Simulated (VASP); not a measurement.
# BaTe (Fm-3m) in VASP: notebook

Runs on BaTe. Level: PBEsol. Tasks: single point, relaxation of cell and atoms.

Everything below comes from runs of VASP 6.6.1. Logs are shortened: lines on timing, memory, paths and dates and some standing lists are left out, and cuts for length are marked.

### 1 The cell of the first run

Symmetry: Fm-3m, No. 225, cubic system. The conventional cell has a = 6.940 Å, b = 6.940 Å, c = 6.940 Å, α = 90.00°, β = 90.00°, γ = 90.00°. Ba (site symmetry m-3m) has 6 Te at 3.47 Å within 4.6 Å. Within 4.6 Å of Te (site symmetry m-3m) lie 6 Ba at 3.47 Å.

### 2 Single point, PBEsol

INCAR

```
  PREC = Accurate
  ENCUT = 520
  EDIFF = 1E-7
  ISMEAR = -1
  SIGMA = 0.01
  LREAL = False
  LASPH = True
  NELM = 100
  ALGO = Normal
  ISIF = 2
  LWAVE = False
  LCHARG = True
  GGA = PS
  LELF = True
  LVHAR = True
  NBANDS = 15
```

KPOINTS

```
regular mesh
0
Gamma
  7 7 7
```

POSCAR

```
BaTe
1.0
    0.0000000000      3.4702134242      3.4702134242
    3.4702134242      0.0000000000      3.4702134242
    3.4702134242      3.4702134242      0.0000000000
Ba Te
1 1
Direct
    0.0000000000      0.0000000000      0.0000000000
    0.5000000000      0.5000000000      0.5000000000
```

Potentials or basis: VASP PAW PBE potentials, release 64 (Ba_sv, Te).

Launch:

```console
> cat potpaw_PBE.64/Ba_sv/POTCAR potpaw_PBE.64/Te/POTCAR > POTCAR
> mpirun -np 1 vasp_std > vasp.out
```

OUTCAR:

```text
PREC = Accurate
   ENCUT = 520
   EDIFF = 1E-7
   ISMEAR = -1
   LREAL = False
   LASPH = True
   NELM = 100
   ISIF = 2
   GGA = PS

 ion  position               nearest neighbor table
   1  0.000  0.000  0.000-   2 3.47   2 3.47   2 3.47   2 3.47   2 3.47   2 3.47
   2  0.500  0.500  0.500-   1 3.47   1 3.47   1 3.47   1 3.47   1 3.47   1 3.47

  LATTYP: Found a face centered cubic cell.
 ALAT       =     6.9404268484

  Lattice vectors:

 A1 = (   0.0000000000,   3.4702134242,   3.4702134242)
 A2 = (   3.4702134242,   0.0000000000,   3.4702134242)
 A3 = (   3.4702134242,   3.4702134242,   0.0000000000)

Analysis of symmetry for initial positions (statically):
=====================================================================
 Subroutine PRICEL returns:
 Original cell was already a primitive cell.

 Routine SETGRP: Setting up the symmetry group for a
 face centered cubic supercell.

 Subroutine GETGRP returns: Found 48 space group operations
 (whereof 48 operations were pure point group operations)
 out of a pool of 48 trial point group operations.

The static configuration has the point symmetry O_h .

Analysis of symmetry for dynamics (positions and initial velocities):
=====================================================================
 Subroutine PRICEL returns:
 Original cell was already a primitive cell.

 Routine SETGRP: Setting up the symmetry group for a
 face centered cubic supercell.

 Subroutine GETGRP returns: Found 48 space group operations
 (whereof 48 operations were pure point group operations)
 out of a pool of 48 trial point group operations.

The dynamic configuration has the point symmetry O_h .

 Subroutine INISYM returns: Found 48 space group operations
 (whereof 48 operations are pure point group operations),
 and found     1 'primitive' translations

----------------------------------------------------------------------------------------

                                     Primitive cell

  volume of cell :      83.5793

  direct lattice vectors                    reciprocal lattice vectors
     0.000000000  3.470213424  3.470213424    -0.144083357  0.144083357  0.144083357
     3.470213424  0.000000000  3.470213424     0.144083357 -0.144083357  0.144083357
     3.470213424  3.470213424  0.000000000     0.144083357  0.144083357 -0.144083357

  length of vectors
     4.907622889  4.907622889  4.907622889     0.249559695  0.249559695  0.249559695

  position of ions in fractional coordinates (direct lattice)
     0.000000000  0.000000000  0.000000000
     0.500000000  0.500000000  0.500000000

  ion indices of the primitive-cell ions
   primitive index   ion index
                 1           1
                 2           2

----------------------------------------------------------------------------------------

 KPOINTS: regular mesh

Automatic generation of k-mesh.
 Grid dimensions read from file:
 generate k-points for:    7    7    7

 Generating k-lattice:

  Cartesian coordinates                     Fractional coordinates (reciprocal lattice)
    -0.020583337  0.020583337  0.020583337     0.142857143  0.000000000  0.000000000
     0.020583337 -0.020583337  0.020583337     0.000000000  0.142857143  0.000000000
     0.020583337  0.020583337 -0.020583337     0.000000000  0.000000000  0.142857143

  Length of vectors
     0.035651385  0.035651385  0.035651385

  Shift w.r.t. Gamma in fractional coordinates (k-lattice)
     0.000000000  0.000000000  0.000000000

 Subroutine IBZKPT returns following result:
 ===========================================

 Found     20 irreducible k-points:

 Following reciprocal coordinates:
            Coordinates               Weight
  0.000000  0.000000  0.000000      1.000000
  0.142857  0.000000  0.000000      8.000000
  0.285714  0.000000  0.000000      8.000000
  0.428571  0.000000  0.000000      8.000000
  0.142857  0.142857  0.000000      6.000000
  0.285714  0.142857  0.000000     24.000000
[... 12 lines left out ...]
 -0.428571  0.428571  0.142857     24.000000
 -0.285714  0.428571  0.142857     24.000000
   k-points           NKPTS =     20   k-points in BZ     NKDIM =     20   number of bands    NBANDS=     15
   number of dos      NEDOS =    301   number of ions     NIONS =      2
   total plane-waves  NPLWV =  46656
   dimension x,y,z NGX =    36 NGY =   36 NGZ =   36
   dimension x,y,z NGXF=    72 NGYF=   72 NGZF=   72
   ions per type =               1   1
   NGX,Y,Z   is equivalent  to a cutoff of  12.20, 12.20, 12.20 a.u.
   NGXF,Y,Z  is equivalent  to a cutoff of  24.39, 24.39, 24.39 a.u.
 SYSTEM =  unknown system
   PREC   = accura    normal or accurate (medium, high low for compatibility)
   ISTART =      0    job   : 0-new  1-cont  2-samecut
   ICHARG =      2    charge: 1-file 2-atom 10-const
   ISPIN  =      1    spin polarized calculation?
   LNONCOLLINEAR =      F non collinear calculations
   LSORBIT =      F    spin-orbit coupling
   LASPH  =      T    aspherical Exc in radial PAW
   ENCUT  =  520.0 eV  38.22 Ry    6.18 a.u.   9.12  9.12  9.12*2*pi/ulx,y,z
   NELM   =    100;   NELMIN=  2; NELMDL= -5     # of ELM steps
   EDIFF  = 0.1E-06   stopping-criterion for ELM
   LREAL  =      F    real-space projection
   EDIFFG = 0.1E-05   stopping-criterion for IOM
   NSW    =      0    number of steps for IOM
   IBRION =     -1    ionic relax: 0-MD 1-quasi-New 2-CG
   NFREE  =      0    steps in history (QN), initial steepest desc. (CG)
   ISIF   =      2    stress and relaxation
   ISYM   =      2    0-nonsym 1-usesym 2-fastsym
   POTIM  = 0.5000    time-step for ionic-motion
   TEBEG  =    0.0;   TEEND  =   0.0 temperature during run
   PSTRESS=    0.0 pullay stress
   NELECT =      16.0000    total number of electrons
   NUPDOWN=      -1.0000    fix difference up-down
   EMIN   =  10.00;   EMAX   =-10.00  energy-range for DOS
   EFERMI =   0.00;   METHOD = LEGACY
   ISMEAR =    -1;   SIGMA  =   0.01  broadening in eV -4-tet -1-fermi 0-gaus
   EFERMI_NEDOS =   21; number of points for ismear=-14 and -15
   IALGO  =     38    algorithm
   IMIX   =      4    mixing-type and parameters
     AMIX     =   0.40;   BMIX     =  1.00
     AMIX_MAG =   1.60;   BMIX_MAG =  1.00
  volume/ion in A,a.u.               =      41.79       282.01
  Fermi-wavevector in a.u.,A,eV,Ry     =   0.943515  1.782984 12.112177  0.890220
  Thomas-Fermi vector in A             =   2.071229
   LORBIT       =      0    0 simple, 1 ext, 2 COOP (PROOUT), +10 PAW based schemes
   GGA     = PS    functional components
   LHFCALC =     F    Hartree Fock is set to
   AEXX    =    0.0000 exact exchange contribution
   IVDW    =     0    specifies the selected vdW correction
   LEPSILON=     F    determine dielectric tensor
   LRPA    =     F    only Hartree local field effects (RPA)
 non-spin polarized calculation
  energy-cutoff  :      520.00
  volume of cell :       83.58
 maximum number of plane-waves:      2259
   NGX = 19   NGY = 19   NGZ = 19

 number of electron      16.0000000 magnetization

 Free energy of the ion-electron system (eV)
  ---------------------------------------------------
  ext. energy  EPLUGINS =         0.00000000
  ---------------------------------------------------
  free energy    TOTEN  =        -9.19055911 eV

  energy without entropy =       -9.19055911  energy(sigma->0) =       -9.19055911

 E-fermi :   2.5647     XC(G=0):  -8.5138

 val. band max:        2.3173490775   @ k =   0.0000   0.0000   0.0000
 cond. band min:       3.7382616261   @ k =   0.4286   0.4286   0.0000
 fundamental gap:      1.4209125486
 Fermi energy:         2.5647249729

 k-point     1 :       0.0000    0.0000    0.0000
  band No.  band energies     occupation
      1     -24.5993      2.00000
      2      -9.7441      2.00000
      3      -9.7441      2.00000
      4      -9.7441      2.00000
      5      -7.3204      2.00000
      6       2.3173      2.00000
      7       2.3173      2.00000
      8       2.3173      2.00000
      9       5.1642      0.00000
     10       5.1642      0.00000
     11       5.1642      0.00000
     12       5.1704      0.00000
     13       5.8376      0.00000
     14       5.8376      0.00000
     15       9.1539      0.00000

 k-point     2 :       0.1429    0.0000    0.0000
  band No.  band energies     occupation
      1     -24.5963      2.00000
      2      -9.8554      2.00000
      3      -9.7466      2.00000
      4      -9.7466      2.00000
      5      -7.1515      2.00000
      6       1.6387      2.00000
      7       1.9999      2.00000
      8       1.9999      2.00000
      9       5.1865      0.00000
     10       5.4264      0.00000
     11       5.4264      0.00000
     12       6.0546      0.00000
     13       6.4401      0.00000
     14       6.4401      0.00000
     15       9.8180      0.00000

 k-point     3 :       0.2857    0.0000    0.0000
  band No.  band energies     occupation
      1     -24.5897      2.00000
      2     -10.0687      2.00000
      3      -9.7520      2.00000
      4      -9.7520      2.00000
      5      -6.7994      2.00000
      6       0.6469      2.00000
      7       1.4805      2.00000
      8       1.4805      2.00000
      9       5.4542      0.00000
     10       6.1128      0.00000
     11       6.1128      0.00000
     12       7.4618      0.00000
     13       7.8268      0.00000
     14       7.8268      0.00000
     15      10.5389      0.00000

 k-point     4 :       0.4286    0.0000    0.0000
  band No.  band energies     occupation
      1     -24.5844      2.00000
      2     -10.2149      2.00000
      3      -9.7563      2.00000
      4      -9.7563      2.00000
      5      -6.5305      2.00000
      6       0.0423      2.00000
      7       1.1620      2.00000
      8       1.1620      2.00000
      9       6.1376      0.00000
     10       7.0066      0.00000
     11       7.0066      0.00000
     12       7.3860      0.00000
     13       9.1875      0.00000
     14       9.1875      0.00000
     15      10.0134      0.00000
[... 235 lines left out ...]
 k-point    18 :      -0.4286    0.2857    0.1429
  band No.  band energies     occupation
      1     -24.5811      2.00000
      2     -10.0930      2.00000
      3      -9.8515      2.00000
      4      -9.7949      2.00000
      5      -6.7309      2.00000
      6       0.5109      2.00000
      7       1.2298      2.00000
      8       1.3857      2.00000
      9       5.5273      0.00000
     10       6.5514      0.00000
     11       7.2959      0.00000
     12       7.6298      0.00000
     13       8.3030      0.00000
     14       9.3805      0.00000
     15      10.1628      0.00000

 k-point    19 :      -0.4286    0.4286    0.1429
  band No.  band energies     occupation
      1     -24.5794      2.00000
      2      -9.9944      2.00000
      3      -9.8619      2.00000
      4      -9.8562      2.00000
      5      -6.9247      2.00000
      6       0.9900      2.00000
      7       1.3775      2.00000
      8       1.6067      2.00000
      9       4.5714      0.00000
     10       6.9483      0.00000
     11       7.1441      0.00000
     12       8.0246      0.00000
     13       8.0433      0.00000
     14       8.3711      0.00000
     15      10.2773      0.00000

 k-point    20 :      -0.2857    0.4286    0.1429
  band No.  band energies     occupation
      1     -24.5789      2.00000
      2      -9.9857      2.00000
      3      -9.9219      2.00000
      4      -9.8400      2.00000
      5      -6.8408      2.00000
      6       0.8727      2.00000
      7       1.2850      2.00000
      8       1.3794      2.00000
      9       5.4031      0.00000
     10       6.2646      0.00000
     11       7.3417      0.00000
     12       7.6693      0.00000
     13       7.9559      0.00000
     14       9.7904      0.00000
     15      10.5703      0.00000

------------------------ aborting loop because EDIFF is reached ----------------------------------------

  FORCE on cell =-STRESS in cart. coord.  units (eV):
  Direction    XX          YY          ZZ          XY          YZ          ZX
  --------------------------------------------------------------------------------------
  -------------------------------------------------------------------------------------
  Total        0.2095323      0.2095323      0.2095323     -0.0000000      0.0000000     -0.0000000
  in kB        4.0166417      4.0166417      4.0166417     -0.0000000      0.0000000     -0.0000000
  external PRESSURE =       4.0166417 kB  Pullay stress =       0.0000000 kB

 VOLUME and BASIS-vectors are now :
 -----------------------------------------------------------------------------
  energy-cutoff  :      520.00
  volume of cell :       83.58
      direct lattice vectors                 reciprocal lattice vectors
     0.000000000  3.470213424  3.470213424    -0.144083357  0.144083357  0.144083357
     3.470213424  0.000000000  3.470213424     0.144083357 -0.144083357  0.144083357
     3.470213424  3.470213424  0.000000000     0.144083357  0.144083357 -0.144083357

 POSITION                                       TOTAL-FORCE (eV/Angst)
 -----------------------------------------------------------------------------------
      0.00000      0.00000      0.00000         0.000000     -0.000000      0.000000
      3.47021      3.47021      3.47021        -0.000000      0.000000     -0.000000
 -----------------------------------------------------------------------------------
    total drift:                                0.000000      0.000000      0.000000

  FREE ENERGIE OF THE ION-ELECTRON SYSTEM (eV)
  ---------------------------------------------------
  free  energy   TOTEN  =        -9.1905591091 eV

  energy  without entropy=       -9.1905591091  energy(sigma->0) =       -9.19055911
```

Wall time 42 s (1 thread of Intel Xeon 8259CL, shared host); peak memory 0.22 GiB.

Results:

```
Free energy            : -9.1906 eV
Pressure               : 0.4 GPa
Band gap on the k mesh : 1.42 eV (least direct gap 1.81 eV)
```

Levels at points of the mesh, in eV from the valence-band top:
| k point | band 6 | band 7 | band 8 | band 9 | band 10 | band 11 |
| --- | --- | --- | --- | --- | --- | --- |
| (0.00, 0.00, 0.00) | 0.00 | 0.00 | 0.00 | 2.85 | 2.85 | 2.85 |

Caveat: the PAW data sets were made with another functional, which shifts forces and pressure a little; spin-orbit coupling is left out, which moves the levels of the heavy elements; an odd mesh through Γ misses points on the zone boundary, where band edges can lie.

### 3 Relaxation of cell and atoms, PBEsol

This run uses another cell than the first one, of 44.55 Å³/atom.

INCAR

```
SYSTEM = BaTe
PREC = Accurate
ENCUT = 600
EDIFF = 1E-7
ISMEAR = -1
SIGMA = 0.01
LREAL = .False.
LASPH = .True.
NELM = 100
ALGO = Normal
ISIF = 3
LWAVE = .False.
LCHARG = .False.
GGA = PS
IBRION = 2
NSW = 80
EDIFFG = -0.01
```

KPOINTS

```
Automatic mesh
0
Gamma
  7 7 7
  0 0 0
```

POSCAR

```
BaTe
1.0
    0.0000000000      3.5449198000      3.5449198000
    3.5449198000      0.0000000000      3.5449198000
    3.5449198000      3.5449198000      0.0000000000
Ba Te
1 1
Direct
    0.0000000000      0.0000000000      0.0000000000
    0.5000000000      0.5000000000      0.5000000000
```

Potentials or basis: VASP PAW PBE potentials, release 64 (Ba_sv, Te).

Launch:

```console
> cat potpaw_PBE.64/Ba_sv/POTCAR potpaw_PBE.64/Te/POTCAR > POTCAR
> mpirun -np 1 vasp_std > vasp.out
```

OUTCAR:

```text
SYSTEM = BaTe
   PREC = Accurate
   ENCUT = 600
   EDIFF = 1E-7
   ISMEAR = -1
   LREAL = .False.
   LASPH = .True.
   NELM = 100
   ISIF = 3
   GGA = PS
   IBRION = 2
   NSW = 80
   EDIFFG = -0.01

 ion  position               nearest neighbor table
   1  0.000  0.000  0.000-   2 3.54   2 3.54   2 3.54   2 3.54   2 3.54   2 3.54
   2  0.500  0.500  0.500-   1 3.54   1 3.54   1 3.54   1 3.54   1 3.54   1 3.54

  LATTYP: Found a face centered cubic cell.
 ALAT       =     7.0898396000

  Lattice vectors:

 A1 = (   0.0000000000,   3.5449198000,   3.5449198000)
 A2 = (   3.5449198000,   0.0000000000,   3.5449198000)
 A3 = (   3.5449198000,   3.5449198000,   0.0000000000)

Analysis of symmetry for initial positions (statically):
=====================================================================
 Subroutine PRICEL returns:
 Original cell was already a primitive cell.

[... 173 lines left out ...]
  in kB      -14.6196593    -14.6196593    -14.6196593      0.0000000      0.0000000     -0.0000000
  external PRESSURE =     -14.6196593 kB  Pullay stress =       0.0000000 kB
[... 59 lines left out ...]
--------------------------------------- Ionic step        3  -------------------------------------------

 number of electron      16.0000000 magnetization

 Free energy of the ion-electron system (eV)
  ---------------------------------------------------
  ext. energy  EPLUGINS =         0.00000000
  ---------------------------------------------------
  free energy    TOTEN  =        -9.19191182 eV

  energy without entropy =       -9.19191182  energy(sigma->0) =       -9.19191182

 E-fermi :   2.5289     XC(G=0):  -8.4646

 val. band max:        2.2387133549   @ k =   0.0000   0.0000   0.0000
 cond. band min:       3.6878939380   @ k =   0.4286   0.4286   0.0000
 fundamental gap:      1.4491805830
 Fermi energy:         2.5288701667

 k-point     1 :       0.0000    0.0000    0.0000
  band No.  band energies     occupation
      1     -24.7081      2.00000
      2      -9.8498      2.00000
      3      -9.8498      2.00000
      4      -9.8498      2.00000
      5      -7.3709      2.00000
      6       2.2387      2.00000
      7       2.2387      2.00000
      8       2.2387      2.00000
      9       5.0440      0.00000
     10       5.0950      0.00000
     11       5.0950      0.00000
     12       5.0950      0.00000
[... 312 lines left out ...]
  FREE ENERGIE OF THE ION-ELECTRON SYSTEM (eV)
  ---------------------------------------------------
  free  energy   TOTEN  =        -9.1919118202 eV

  energy  without entropy=       -9.1919118202  energy(sigma->0) =       -9.19191182

 reached required accuracy - stopping structural energy minimisation
```

CONTCAR:

```text
BaTe
   1.00000000000000
     0.0000000000000000    3.4843458663266258    3.4843458663266258
     3.4843458663266258   -0.0000000000000000    3.4843458663266258
     3.4843458663266258    3.4843458663266258    0.0000000000000000
  Ba              Te
     1     1
Direct
     0.0000000000000000    0.0000000000000000    0.0000000000000000
     0.5000000000000000    0.5000000000000000    0.5000000000000000

  0.00000000E+00  0.00000000E+00  0.00000000E+00
  0.00000000E+00  0.00000000E+00  0.00000000E+00
```

Wall time 2.1 min (1 thread of Intel Xeon 8259CL, shared host); peak memory 0.25 GiB.

What came out:

```
Free energy                           : -9.1919 eV
Relaxed volume                        : 42.30 Å³/atom
Relaxed cell                          : a = 4.928 Å, b = 4.928 Å, c = 4.928 Å, α = 60.00°, β = 60.00°, γ = 60.00°
Space group after relaxing (to 0.1 Å) : Fm-3m (No. 225)
Energy gained by relaxing             : 10.7 meV/atom
Ionic steps                           : 3
Pressure after relaxing               : 0.0 GPa
Band gap on the k mesh                : 1.45 eV (least direct gap 1.84 eV)
```

The path:
| step | energy change (eV) | largest force (eV/Å) | pressure (GPa) | volume (Å³) |
| --- | --- | --- | --- | --- |
| 1 | 0.0000 | 0.0000 | -1.46 | 89.09 |
| 2 | -0.0209 | 0.0000 | 0.25 | 83.95 |
| 3 | -0.0214 | 0.0000 | 0.00 | 84.60 |

Final structure:
```
Ba Te
1.0
     0.00000    3.48435    3.48435
     3.48435    0.00000    3.48435
     3.48435    3.48435    0.00000
Ba Te
1 1
Direct
  0.00000 0.00000 0.00000
  0.50000 0.50000 0.50000
```

Caveat: the PAW data sets were made with another functional, which shifts forces and pressure a little; spin-orbit coupling is left out, which moves the levels of the heavy elements; an odd mesh through Γ misses points on the zone boundary, where band edges can lie.
